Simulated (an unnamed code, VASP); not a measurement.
**FeSi2 (Linzhiite): VASP beside the unnamed code**

One calculation is typed for both programs; each brings its own data sets and cutoff. How far apart do they land?

Calculated with the unnamed code; plane waves, with VASP 6.6.1 beside it; relaxation of cell and atoms at PBEsol and relaxation of cell and atoms at PBE.

### Step 1. Starting point

It takes space group P4/mmm (No. 123, tetragonal). The conventional cell has a = 2.696 Å, b = 2.696 Å, c = 5.147 Å, α = 90.00°, β = 90.00°, γ = 90.00°. Nearest to Fe lie 8 Si at 2.36 Å. Nearest to Si lie 1 Si at 2.35 Å and 4 Fe at 2.36 Å. Farther neighbours are not listed.

### Step 2. The unnamed code: relaxation of cell and atoms, PBEsol

The unnamed code runs on its default PAW (the set named soft_2) files.

The relaxed volume is the usual yardstick between codes: its relative difference is about their pressure difference at one cell divided by the bulk modulus.

Input file input.yaml:

```yaml
crystal:
  lattice:
    - [2.696, 0.0, 0.0]
    - [0.0, 2.696, 0.0]
    - [0.0, 0.0, 5.147]
  atoms:
    - { symbol: Fe, position: [0.5, 0.5, 0.0], spin: 3.0 }
    - { symbol: Si, position: [0.0, 0.0, 0.2717] }
    - { symbol: Si, position: [0.0, 0.0, 0.7283] }
hamiltonian:
  xc: pbesol
  pseudopotentials: { kind: paw }
magnetization:
  spin_polarized: true
kpoints:
  mp_grid: { grid: [8, 8, 5] }
scf:
  occupations: { method: fermi_dirac, width: 0.05 }
relax:
  f_tol: 0.01
  max_steps: 60
  cell: { stress_tol: 0.05 }
output:
  forces: true
  stress: true
```

The run is started by

```
dft run input.yaml --threads 4 --pin off --max-ram 9216MiB --backend cpu --events-out ev --progress --plain --runs-dir out
```

Numbers of over 12 decimals in the logs are rounded to 6 here.

What it wrote:

```text
Engine: dft, x86_64-unknown-linux-gnu
Pseudopotentials: kind: paw
Pseudopotential: Fe, paw, valence charge 16, recommended cutoff 420 eV (normal), Fe.paw
Pseudopotential: Si, paw, valence charge 4, recommended cutoff 420 eV (normal), Si.paw
Functional definition: PBEsol
  exchange = pbesol_x
  correlation = pbesol_c
Crystal: 3 atoms, lattice volume = 37.411 Å³
Basis set: ecut = 420 eV, 757 PW (Γ), exchange–correlation on 40×40×72 points (8 copies of the dense FFT grid, shifted against one another)
Bands: 18, of which v1, the nominal top of the filled ones, is band 12 counted from 1 (11 counted from 0)
Symmetry: 16 space group operations
Space group: P4/mmm (ITA 123), of the structure as read, at distance tolerance 3.3e-5 Å
Magnetic group: BNS 123.339 (UNI 999), of the structure as read, at distance tolerance 3.3e-5 Å
k-points: 45 of 320
Non-local potential: Fe, projectors of the file, l = 0: 3, l = 1: 2, l = 2: 3, l = 3: 1
Non-local potential: Si, projectors of the file, l = 0: 2, l = 1: 2, l = 2: 2
PAW form: soft (Blöchl's): semilocal exchange-correlation on the pseudo side does not see the compensation charge
PAW frozen core: Fe, regenerated for the run's functional, and the local potential with it (the file was generated under x = pbe(κ = 0.804, μ = 0.219515), c = pbe(β = 0.066725))
PAW frozen core: Si, regenerated for the run's functional, and the local potential with it (the file was generated under x = pbe(κ = 0.804, μ = 0.219515), c = pbe(β = 0.066725))
PAW one-centre angular grid: Fe, 590 points (default); XC on 64 Gauss nodes
PAW one-centre angular grid: Si, 110 points (default); XC on 64 Gauss nodes
Initial density: superposition of atomic densities (chi_scale 0.1, normalization cell)
Starting moments: Σ|m| = 3 μB on 1 of 3 sites
Initial wavefunctions: pseudopotential atomic-orbital guess
Functional: x = pbesol(κ = 0.804, μ = 0.123457), c = pbesol(β = 0.046)
SCF iter   1: F=—  HF=-5691.176110 eV  |F-HF|=—  |Δ(HF+E_count)|=         —  Δρ=7.89e-2 (↑7.89e-2 ↓3.43e-2)  dr2=2.01e0  dr2_m=6.63e-1  M=1.738 μB ∫|m|=2.371 μB  β_m=0.30  ethr=3.10e-3  ⟨swp⟩=5.8  Hψ=8103  notcnv=0
Mixer restart at iter 1: flushing history
preconditioner: auto → none  [metal: Δε(μ)=0.024 eV  Ē_g=9.264 eV  σ=0.050 eV  W_gap=0.12  n_scr=8 (ndim 8)  ℏωp=24.3 eV  f_vac=0.000  D(μ)=1.73/eV (n_scr^D=16)  sad-step TF]
SCF iter   2: F=—  HF=-5690.855774 eV  |F-HF|=—  |Δ(HF+E_count)|=   3.20e-1  Δρ=4.40e-2 (↑4.03e-2 ↓4.40e-2)  dr2=1.13e0  dr2_m=4.99e-1  M=1.598 μB ∫|m|=2.221 μB  β_m=0.46  ethr=3.10e-3  ⟨swp⟩=2.2  Hψ=3241  notcnv=0  defer=85
SCF iter   3: F=—  HF=-5692.037662 eV  |F-HF|=—  |Δ(HF+E_count)|=    1.18e0  Δρ=3.98e-2 (↑3.98e-2 ↓2.60e-2)  dr2=2.42e-1  dr2_m=3.42e-1  M=1.485 μB ∫|m|=2.049 μB  β_m=0.54  ethr=3.10e-3  ⟨swp⟩=3.0  Hψ=2914  notcnv=0  defer=88
SCF iter   4: F=—  HF=-5693.755203 eV  |F-HF|=—  |Δ(HF+E_count)|=         —  Δρ=1.28e-1 (↑1.28e-1 ↓9.89e-2)  dr2=2.84e-1  dr2_m=4.33e0  M=0.141 μB ∫|m|=0.401 μB  β_m=1.00  ethr=1.01e-3  ⟨swp⟩=2.8  Hψ=3219  notcnv=0  defer=86
Mixer restart at iter 4: flushing history
SCF iter   5: F=—  HF=-5694.006992 eV  |F-HF|=—  |Δ(HF+E_count)|=   2.52e-1  Δρ=7.55e-2 (↑7.08e-2 ↓7.55e-2)  dr2=6.77e0  dr2_m=5.15e-3  M=0.211 μB ∫|m|=0.322 μB  β_m=0.54  ethr=2.08e-4  ⟨swp⟩=3.8  Hψ=4499  notcnv=0  defer=85
SCF iter   6: F=—  HF=-5696.456282 eV  |F-HF|=—  |Δ(HF+E_count)|=    2.45e0  Δρ=1.55e-1 (↑1.55e-1 ↓1.26e-1)  dr2=2.89e1  dr2_m=7.73e-2  M=0.059 μB ∫|m|=0.134 μB  β_m=0.34  ethr=2.08e-4  ⟨swp⟩=4.4  Hψ=5991  notcnv=0  defer=96  recentre
SCF iter   7: F=—  HF=-5693.334340 eV  |F-HF|=—  |Δ(HF+E_count)|=    3.12e0  Δρ=1.21e-2 (↑4.67e-3 ↓1.21e-2)  dr2=2.81e-2  dr2_m=2.30e-2  M=0.120 μB ∫|m|=0.199 μB  β_m=0.42  ethr=2.08e-4  ⟨swp⟩=4.4  Hψ=5619  notcnv=0  defer=83
SCF iter   8: F=—  HF=-5693.346255 eV  |F-HF|=—  |Δ(HF+E_count)|=   1.19e-2  Δρ=7.82e-3 (↑4.54e-3 ↓7.82e-3)  dr2=5.40e-3  dr2_m=1.29e-2  M=0.098 μB ∫|m|=0.158 μB  β_m=0.71  ethr=1.17e-4  ⟨swp⟩=1.6  Hψ=2544  notcnv=0  defer=88
SCF iter   9: F=—  HF=-5693.351674 eV  |F-HF|=—  |Δ(HF+E_count)|=   5.42e-3  Δρ=4.10e-3 (↑4.10e-3 ↓9.10e-4)  dr2=7.87e-3  dr2_m=1.27e-3  M=0.040 μB ∫|m|=0.057 μB  β_m=0.82  ethr=2.25e-5  ⟨swp⟩=2.3  Hψ=3154  notcnv=0  defer=90
SCF iter  10: F=—  HF=-5693.351243 eV  |F-HF|=—  |Δ(HF+E_count)|=   4.31e-4  Δρ=6.87e-4 (↑6.87e-4 ↓5.19e-4)  dr2=5.14e-4  dr2_m=2.46e-5  M=0.011 μB ∫|m|=0.014 μB  β_m=0.90  ethr=2.25e-5  ⟨swp⟩=1.7  Hψ=2265  notcnv=0  defer=90
SCF iter  11: F=—  HF=-5693.351493 eV  |F-HF|=—  |Δ(HF+E_count)|=   2.51e-4  Δρ=2.11e-4 (↑2.11e-4 ↓7.16e-5)  dr2=1.01e-5  dr2_m=6.57e-6  M=0.004 μB ∫|m|=0.006 μB  β_m=0.91  ethr=2.14e-6  ⟨swp⟩=2.2  Hψ=2177  notcnv=0  defer=89
SCF iter  12: F=—  HF=-5693.351512 eV  |F-HF|=—  |Δ(HF+E_count)|=   1.84e-5  Δρ=3.40e-5 (↑3.40e-5 ↓2.28e-5)  dr2=8.97e-8  dr2_m=2.60e-7  M=0.001 μB ∫|m|=0.001 μB  β_m=0.95  ethr=4.23e-8  ⟨swp⟩=2.4  Hψ=2569  notcnv=0  defer=88
SCF iter  13: F=—  HF=-5693.351512 eV  |F-HF|=—  |Δ(HF+E_count)|=   1.03e-7  Δρ=6.70e-6 (↑6.70e-6 ↓3.59e-6)  dr2=1.02e-8  dr2_m=3.83e-9  M=0.000 μB ∫|m|=0.000 μB  β_m=0.89  ethr=3.74e-10  ⟨swp⟩=2.1  Hψ=2693  notcnv=0  defer=88
SCF iter  14: F=—  HF=-5693.351512 eV  |F-HF|=—  |Δ(HF+E_count)|=   3.27e-9  Δρ=5.52e-7 (↑5.52e-7 ↓3.71e-7)  dr2=4.26e-10  dr2_m=2.31e-11  M=0.000 μB ∫|m|=0.000 μB  β_m=0.86  ethr=4.24e-11  ⟨swp⟩=2.0  Hψ=2506  notcnv=0  defer=88
SCF iter  15: F=-5693.351512 eV  HF=-5693.351512 eV  |F-HF|=6.08e-10  |Δ(HF+E_count)|=  2.55e-11  Δρ=6.40e-7 (↑6.40e-7 ↓4.93e-7)  dr2=6.39e-10  dr2_m=2.54e-12  M=-0.000 μB ∫|m|=0.000 μB  ethr=1.78e-12  ⟨swp⟩=1.0  Hψ=4218  notcnv=0
WARN: the starting moments were not kept: the SCF closed with an absolute magnetisation of 7.2e-6 μB, where they sum to 3 μB in size (1 site). That is at most 0.1 of that sum. Measured as dr2_m measures the in/out step, that magnetisation stands 6.5e-11 eV from none, at or under the dr2_threshold of 1.0e-7 eV: it is no larger than a step whose dr2_m would equal this threshold. The system may hold no moment; this SCF  [...]
SCF 1 converged in 15 iterations: F = -5693.351512 eV  dr2 = 6.39e-10
  greatest PAW one-centre occupation: 1.001 electrons in one spin orbital (limit 2), on the Fe atom at site 0 (counted from 0), in its partial waves of l = 1
relax step   1: F+E_penalty+E_count = -5693.35151195 eV  Δ(F+E_penalty+E_count) = +0.000e0 eV  max|allowed force component| = 9.899e-2 eV/Å  Δτ_max = 0.0000 Å  P = -4.277 GPa  Ω = 37.411 Å³  (15 SCF iters, dr2 threshold 1.00e-7 eV, accepted)
[...]
relax step   2: F+E_penalty+E_count = -5693.36116219 eV  Δ(F+E_penalty+E_count) = -9.650e-3 eV  max|allowed force component| = 8.836e-2 eV/Å  Δτ_max = 0.0012 Å  P = -1.664 GPa  Ω = 36.903 Å³  energy of the carried Pulay correction = +2.005e-4 eV  (11 SCF iters, dr2 threshold 3.00e-7 eV, accepted)
[...]
relax step   3: F+E_penalty+E_count = -5693.36296538 eV  Δ(F+E_penalty+E_count) = -1.803e-3 eV  max|allowed force component| = 7.597e-3 eV/Å  Δτ_max = 0.0021 Å  P = +0.062 GPa  Ω = 36.606 Å³  energy of the carried Pulay correction = +3.193e-4 eV  (10 SCF iters, dr2 threshold 3.00e-7 eV, accepted)
[...]
relax step   4: F+E_penalty+E_count = -5693.36296704 eV  Δ(F+E_penalty+E_count) = -1.653e-6 eV  max|allowed force component| = 7.071e-4 eV/Å  Δτ_max = 0.0003 Å  P = +0.001 GPa  Ω = 36.614 Å³  energy of the carried Pulay correction = +3.160e-4 eV  (7 SCF iters, dr2 threshold 3.01e-8 eV, accepted)
[...]
relax step   5: F+E_penalty+E_count = -5693.36270293 eV  Δ(F+E_penalty+E_count) = +2.641e-4 eV  max|allowed force component| = 5.709e-4 eV/Å  Δτ_max = 0.0000 Å  P = -0.012 GPa  Ω = 36.614 Å³  stress off target by 1.51e-2 GPa  SCF on the basis re-selected at this cell (its energy is not comparable with the rows above)  (11 SCF iters)
basis re-selected at this cell: Δ(F+E_penalty+E_count) = +2.641e-4 eV, ΔP = -0.013 GPa vs the last step (what re-selecting the basis moved, of the pressure what is left beyond the Pulay correction that the steps carried, after the strain that the cell walked since its last selection, with what the two solves' SCF thresholds leave and, on support functions, any second-order correction that the steps lacked; it is no measure of the basis error at this ecutwfc). The dense FFT grid was sized anew with the basis: this SCF ran on 18×18×36 points, the steps before it on 20×20×36, so part of this shift can come from that change (see relax.cell in the input reference). [rest of the remark cut]
SCF converged after 11 iterations
Magnetization: -0.0000 μB (12.0000 up, 12.0000 down)
Absolute magnetization: 0.0000 μB (∫|ρ↑−ρ↓|, with the PAW one-centre terms)
Spin contamination: 0.0000 ħ² per cell (⟨S²⟩ above its minimum at these occupations)
Per-site moments (μB) at R_I (Å): [(-6.057419178190134e-9, 0.968109), (1.392295778908694e-10, 0.961641), (1.392295188118286e-10, 0.961641)]
Free energy (F): -5693.362703 eV
Harris-Foulkes:  -5693.362703 eV  (|F-HF|=7.28e-12)
Internal energy: -5693.352624 eV  (E = F + TS)
E sigma→0 (E₀):  -5693.357664 eV
Entropy (-TS):   -0.010079 eV (-3.360 meV/atom)
Fermi energy:    14.412565 eV
--- Per-component energies (eV) ---
  E_band       = -220.993808
  E_kinetic    = 448.836372
  E_local      = -3504.366733  (includes V_loc(G=0)·N_el)
  E_nonlocal   = 264.208724
  E_hartree    = 1561.872216
  E_xc         = -232.966846
  E_vxc        = -253.734230  (∫ρ·V_xc dr)
  E_paw        = -2330.894699  (= ΣΔE_a)
  E_vpaw       = -299.683498  (= ΣTr[D̂ρ^β])
  E_aug_tail   = 0.000918  (compensation charges beyond the density's cutoff)
  E_ewald      = -1900.284899
  E_core_change = 0.242323  (= ΣΔE_core)
  E_smearing   = -0.010079  (= −TS)
  E_closure    = 0.000000  (closes the sum)
  Σ components = -5693.362703   (vs F -5693.362703, Δ=0.00e0)
--- Forces (eV/Å), atoms counted from 1 ---
  atom   1  Fe     0.00000000     0.00000000     0.00000000
  atom   2  Si     0.00000000     0.00000000    -0.00057089
  atom   3  Si     0.00000000     0.00000000     0.00057089
  max |Σ_I F_I| component: 3.47e-18 eV/Å
--- Stress (GPa, compression-positive) ---
       -0.009745       0.000000       0.000000
        0.000000      -0.009745       0.000000
        0.000000       0.000000      -0.015140
  P = ⅓ Tr σ = -0.0115 GPa (-0.115 kbar)
--- Relaxed structure (4 steps of the walk, 4 accepted, 1 SCFs on fresh bases) ---
  F+E_penalty+E_count = -5693.36270293 eV   max|allowed force component| = 5.709e-4 eV/Å   (the final SCF, on the basis selected at the relaxed cell)
  cell:  # Å, volume = 36.6142 Å³
    - [2.678656, 0, 0.0]
    - [0, 2.678656, 0.0]
    - [0.0, 0.0, 5.102885]
  atoms:
    - { symbol: Fe, position: [0.5, 0.5, 0.0] }
    - { symbol: Si, position: [0, 0, 0.271575] }
    - { symbol: Si, position: [0, 0, 0.728425] }
```

It took 5.3 s on 4 threads of Intel Xeon Platinum 8488C (Sapphire Rapids), shared host; peak memory 0.41 GiB.

(Continued in part 2 of 2.)

[Lines on the potential files, build, host, timing and source positions are cut from VASP's logs without a mark.]

[Logs are printed without paths, hosts, clocks, repeated set-up lines and the standing remarks that a program may print on its own settings, such as how far it seeks lower states.]

[Hosts, paths, dates, database ids (printed as entryN), source tags and the programs' standing remarks are cut or masked in the printed files.]
